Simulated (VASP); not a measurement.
# Lattice vibrations of Er

Wanted: whether Er is dynamically stable, and its vibrational spectrum. The start is a cell from a database of measured crystal structures.

Calculated with VASP 6.6.1; LDA, 4f electrons in the core; plane waves and PAW (Er_3).

Most raw output is cut from this account.

### 1. The structure

Symmetry: P6_3/mmc, No. 194, hexagonal system. Conventional cell: a = 3.559 Å, b = 3.559 Å, c = 5.587 Å, α = 90.00°, β = 90.00°, γ = 120.00°. Nearest to Er lie 12 Er at 3.47 to 3.56 Å.

### 2. Relax the host

Cell and atoms are relaxed first, so that later runs start from this functional's own cell.

File INCAR:

```
SYSTEM = Er
PREC = Accurate
ENCUT = 350
EDIFF = 1E-06
NELM = 120
ISMEAR = 1
SIGMA = 0.15
LREAL = .FALSE.
ALGO = Normal
GGA = CA
NBANDS = 15
LASPH = .TRUE.
LORBIT = 11
LWAVE = .FALSE.
LCHARG = .FALSE.
KPAR = 4
IBRION = 2
NSW = 40
ISIF = 3
EDIFFG = -0.02
POTIM = 0.4
```

File POSCAR:

```
Er
1.0
    3.5588000000      0.0000000000      0.0000000000
   -1.7794000000      3.0820112070      0.0000000000
    0.0000000000      0.0000000000      5.5874000000
Er
2
Direct
    0.6666666667      0.3333333333      0.7500000000
    0.3333333333      0.6666666667      0.2500000000
```

File KPOINTS:

```
Automatic mesh
0
Gamma
11 11 6
0 0 0
```

The projector-augmented-wave data sets are Er_3 (PBE family, release 64).

Run with:

```console
$ mpirun -np 4 vasp_std
```

The job ended after 34 s (4 MPI ranks of Intel Xeon Platinum 8375C at 2.90GHz (Ice Lake), shared host; peak memory 0.61 GiB; 2.2 min of CPU time).

The data set Er_3 holds the 4f electrons frozen in the core, so no f bands or f moments appear. The k-mesh is coarse for a metal. The PAW data sets were made with PBE, a small mismatch for LDA. After so large a change of volume the plane waves of the start cell no longer fit, so the final stress carries a basis-set error. The run keeps the 24 symmetry operations of its start, so it cannot find a distortion of lower symmetry.

Step by step:

| step | energy less that of the first step (eV) | largest force (eV/Å) | pressure (GPa) | volume (Å³) |
| --- | --- | --- | --- | --- |
| 1 | 0.0000 | 0.0000 | -4.39 | 61.28 |
| 2 | -0.0888 | 0.0000 | -0.15 | 55.52 |
| 3 | -0.0889 | 0.0000 | 0.00 | 55.34 |
| 4 | -0.0890 | 0.0000 | 0.02 | 55.35 |
| 5 | -0.0891 | 0.0000 | 0.02 | 55.39 |

| conventional cell, symmetrised | before | after | change |
| --- | --- | --- | --- |
| a (Å) | 3.559 | 3.459 | -2.8 % |
| b (Å) | 3.559 | 3.459 | -2.8 % |
| c (Å) | 5.587 | 5.346 | -4.3 % |
| volume (Å³/atom) | 30.64 | 27.69 | -9.6 % |

Final coordinates:

```xyz
2
Lattice="3.4588 0.0000 0.0000 -1.7294 2.9954 0.0000 0.0000 0.0000 5.3460" Properties=species:S:1:pos:R:3 pbc="T T T"
Er    1.7294    0.9985    4.0095
Er    0.0000    1.9969    1.3365
```

Numbers from this step:

```
electronic cycles                               : 33
electrons                                       : 18
free energy (TOTEN)                             : -10.31 eV
energy at zero smearing                         : -10.31 eV
Fermi energy                                    : 3.232 eV
pressure                                        : 0.01833 GPa
labelled metallic, from the levels on this mesh : yes
```

The run ended after 5 ionic steps, 0.089 eV below its first step, once forces and stress met EDIFFG = -0.02.

An edge changed by 4 % against the database cell. In a metal the coarse mesh may share the blame.

### 3. Relax the host again, on a new basis

The volume changed by more than 5 %, so the plane waves of the start no longer fit; a second relaxation removes that error.

INCAR: that of step 2 with these lines changed.

```diff
@@ -17,3 +17,3 @@
 IBRION = 2
-NSW = 40
+NSW = 30
 ISIF = 3
```

File POSCAR:

```
Er
1.0
    3.4587937073      0.0000000000      0.0000000000
   -1.7293968537      2.9954032170      0.0000000000
    0.0000000000      0.0000000000      5.3459766342
Er
2
Direct
    0.6666666667      0.3333333333      0.7500000000
    0.3333333333      0.6666666667      0.2500000000
```

KPOINTS is that of step 2.

Run with:

```console
$ mpirun -np 4 vasp_std
```

Elapsed: 11 s, on 4 MPI ranks; peak memory 0.55 GiB; 40 s of CPU time.

Little changed from the start: no atom moved by 0.005 Å and no cell edge by 0.1 %.

This step gave:

| Item | Value |
| --- | --- |
| electronic cycles | 11 |
| pressure | 0.02703 GPa |

The start already met the threshold, so nothing moved.

### 4. Tight relaxation

Force constants are second derivatives, so residual forces and stress must first be far smaller than in an ordinary relaxation. Smearing differs from the relaxation before, which can move the cell too.

File INCAR:

```
SYSTEM = Er
PREC = Accurate
ENCUT = 350
EDIFF = 1E-08
NELM = 120
ISMEAR = 1
SIGMA = 0.2
LREAL = .FALSE.
ALGO = Fast
GGA = CA
NBANDS = 15
LASPH = .TRUE.
LORBIT = 11
LWAVE = .FALSE.
LCHARG = .FALSE.
KPAR = 4
IBRION = 1
NSW = 30
ISIF = 3
EDIFFG = -0.002
POTIM = 0.4
```

POSCAR is that of step 3.

KPOINTS is that of step 3.

Run with:

```console
$ mpirun -np 4 vasp_std
```

Elapsed: 33 s, on 4 MPI ranks; peak memory 0.57 GiB; 2.1 min of CPU time.

Relaxation path:

| step | energy less that of the first step (eV) | largest force (eV/Å) | pressure (GPa) | volume (Å³) |
| --- | --- | --- | --- | --- |
| 1 | 0.0000 | 0.0000 | -0.03 | 55.39 |
| 2 | 0.0000 | 0.0000 | 0.00 | 55.36 |
| 3 | -0.0001 | 0.0000 | -0.01 | 55.36 |
| 4 | -0.0001 | 0.0000 | 0.00 | 55.35 |

| conventional cell, symmetrised | before | after | change |
| --- | --- | --- | --- |
| a (Å) | 3.459 | 3.455 | -0.1 % |
| b (Å) | 3.459 | 3.455 | -0.1 % |
| c (Å) | 5.346 | 5.356 | +0.2 % |
| volume (Å³/atom) | 27.69 | 27.68 | -0.1 % |

The relaxed structure:

```xyz
2
Lattice="3.4545 0.0000 0.0000 -1.7273 2.9917 0.0000 0.0000 0.0000 5.3558" Properties=species:S:1:pos:R:3 pbc="T T T"
Er    1.7273    0.9972    4.0168
Er    0.0000    1.9945    1.3389
```

This step gave:

* electronic cycles: 37
* Fermi energy: 3.222 eV
* pressure: -0.002127 GPa

The run ended after 4 ionic steps, 0.000 eV below its first step, once forces and stress met EDIFFG = -0.002.

### 5. Force constants in the supercell

System of this step: Er. Symmetry: P6_3/mmc, No. 194, hexagonal system. Conventional cell: a = 3.455 Å, b = 3.455 Å, c = 5.356 Å, α = 90.00°, β = 90.00°, γ = 120.00°. Nearest to Er lie 12 Er at 3.34 to 3.45 Å.

Each independent atom is moved by 0.015 Å both ways; the forces give the force constants out to half the supercell.

File INCAR:

```
SYSTEM = Er
PREC = Accurate
ENCUT = 350
EDIFF = 1E-07
NELM = 120
ISMEAR = 1
SIGMA = 0.2
LREAL = Auto
ALGO = Fast
GGA = CA
NBANDS = 188
LASPH = .TRUE.
LWAVE = .FALSE.
LCHARG = .FALSE.
KPAR = 4
IBRION = 6
NSW = 1
NFREE = 2
POTIM = 0.015
ISIF = 0
ADDGRID = .TRUE.
```

File POSCAR:

```
Er
1.0
   10.3636332708      0.0000000000      0.0000000000
   -5.1818166357      8.9751696882      0.0000000000
    0.0000000000      0.0000000000     10.7115559388
Er
36
Direct
    0.2222222222      0.1111111111      0.3750000000
    0.2222222222      0.1111111111      0.8750000000
    0.2222222222      0.4444444444      0.3750000000
    0.2222222222      0.4444444444      0.8750000000
    0.2222222222      0.7777777778      0.3750000000
    0.2222222222      0.7777777778      0.8750000000
    0.5555555556      0.1111111111      0.3750000000
    0.5555555556      0.1111111111      0.8750000000
    0.5555555556      0.4444444444      0.3750000000
    0.5555555556      0.4444444444      0.8750000000
    0.5555555556      0.7777777778      0.3750000000
    0.5555555556      0.7777777778      0.8750000000
    0.8888888889      0.1111111111      0.3750000000
    0.8888888889      0.1111111111      0.8750000000
    0.8888888889      0.4444444444      0.3750000000
    0.8888888889      0.4444444444      0.8750000000
    0.8888888889      0.7777777778      0.3750000000
    0.8888888889      0.7777777778      0.8750000000
    0.1111111111      0.2222222222      0.1250000000
    0.1111111111      0.2222222222      0.6250000000
    0.1111111111      0.5555555556      0.1250000000
    0.1111111111      0.5555555556      0.6250000000
    0.1111111111      0.8888888889      0.1250000000
    0.1111111111      0.8888888889      0.6250000000
    0.4444444444      0.2222222222      0.1250000000
    0.4444444444      0.2222222222      0.6250000000
    0.4444444444      0.5555555556      0.1250000000
    0.4444444444      0.5555555556      0.6250000000
    0.4444444444      0.8888888889      0.1250000000
    0.4444444444      0.8888888889      0.6250000000
    0.7777777778      0.2222222222      0.1250000000
    0.7777777778      0.2222222222      0.6250000000
    0.7777777778      0.5555555556      0.1250000000
    0.7777777778      0.5555555556      0.6250000000
    0.7777777778      0.8888888889      0.1250000000
    0.7777777778      0.8888888889      0.6250000000
```

File KPOINTS:

```
Automatic mesh
0
Gamma
4 4 3
0 0 0
```

Run with:

```console
$ mpirun -np 4 vasp_std
```

It took 3.2 h on 4 MPI ranks.

The run was stopped at its time limit, so it gives no result of its own.

### 6. Results

```yaml
result: none
```

**Reading.** The session ends without its result: «force constants in the supercell» met its time limit.

[Lines on the potential files, build, host, timing and source positions are cut from VASP's logs without a mark.]

[Logs are printed without paths, hosts, clocks, repeated set-up lines and the standing remarks that a program may print on its own settings, such as how far it seeks lower states.]

[Hosts, paths, dates, database ids (printed as entryN), source tags and the programs' standing remarks are cut or masked in the printed files.]

[Runs that stopped without an error message from VASP are left out.]
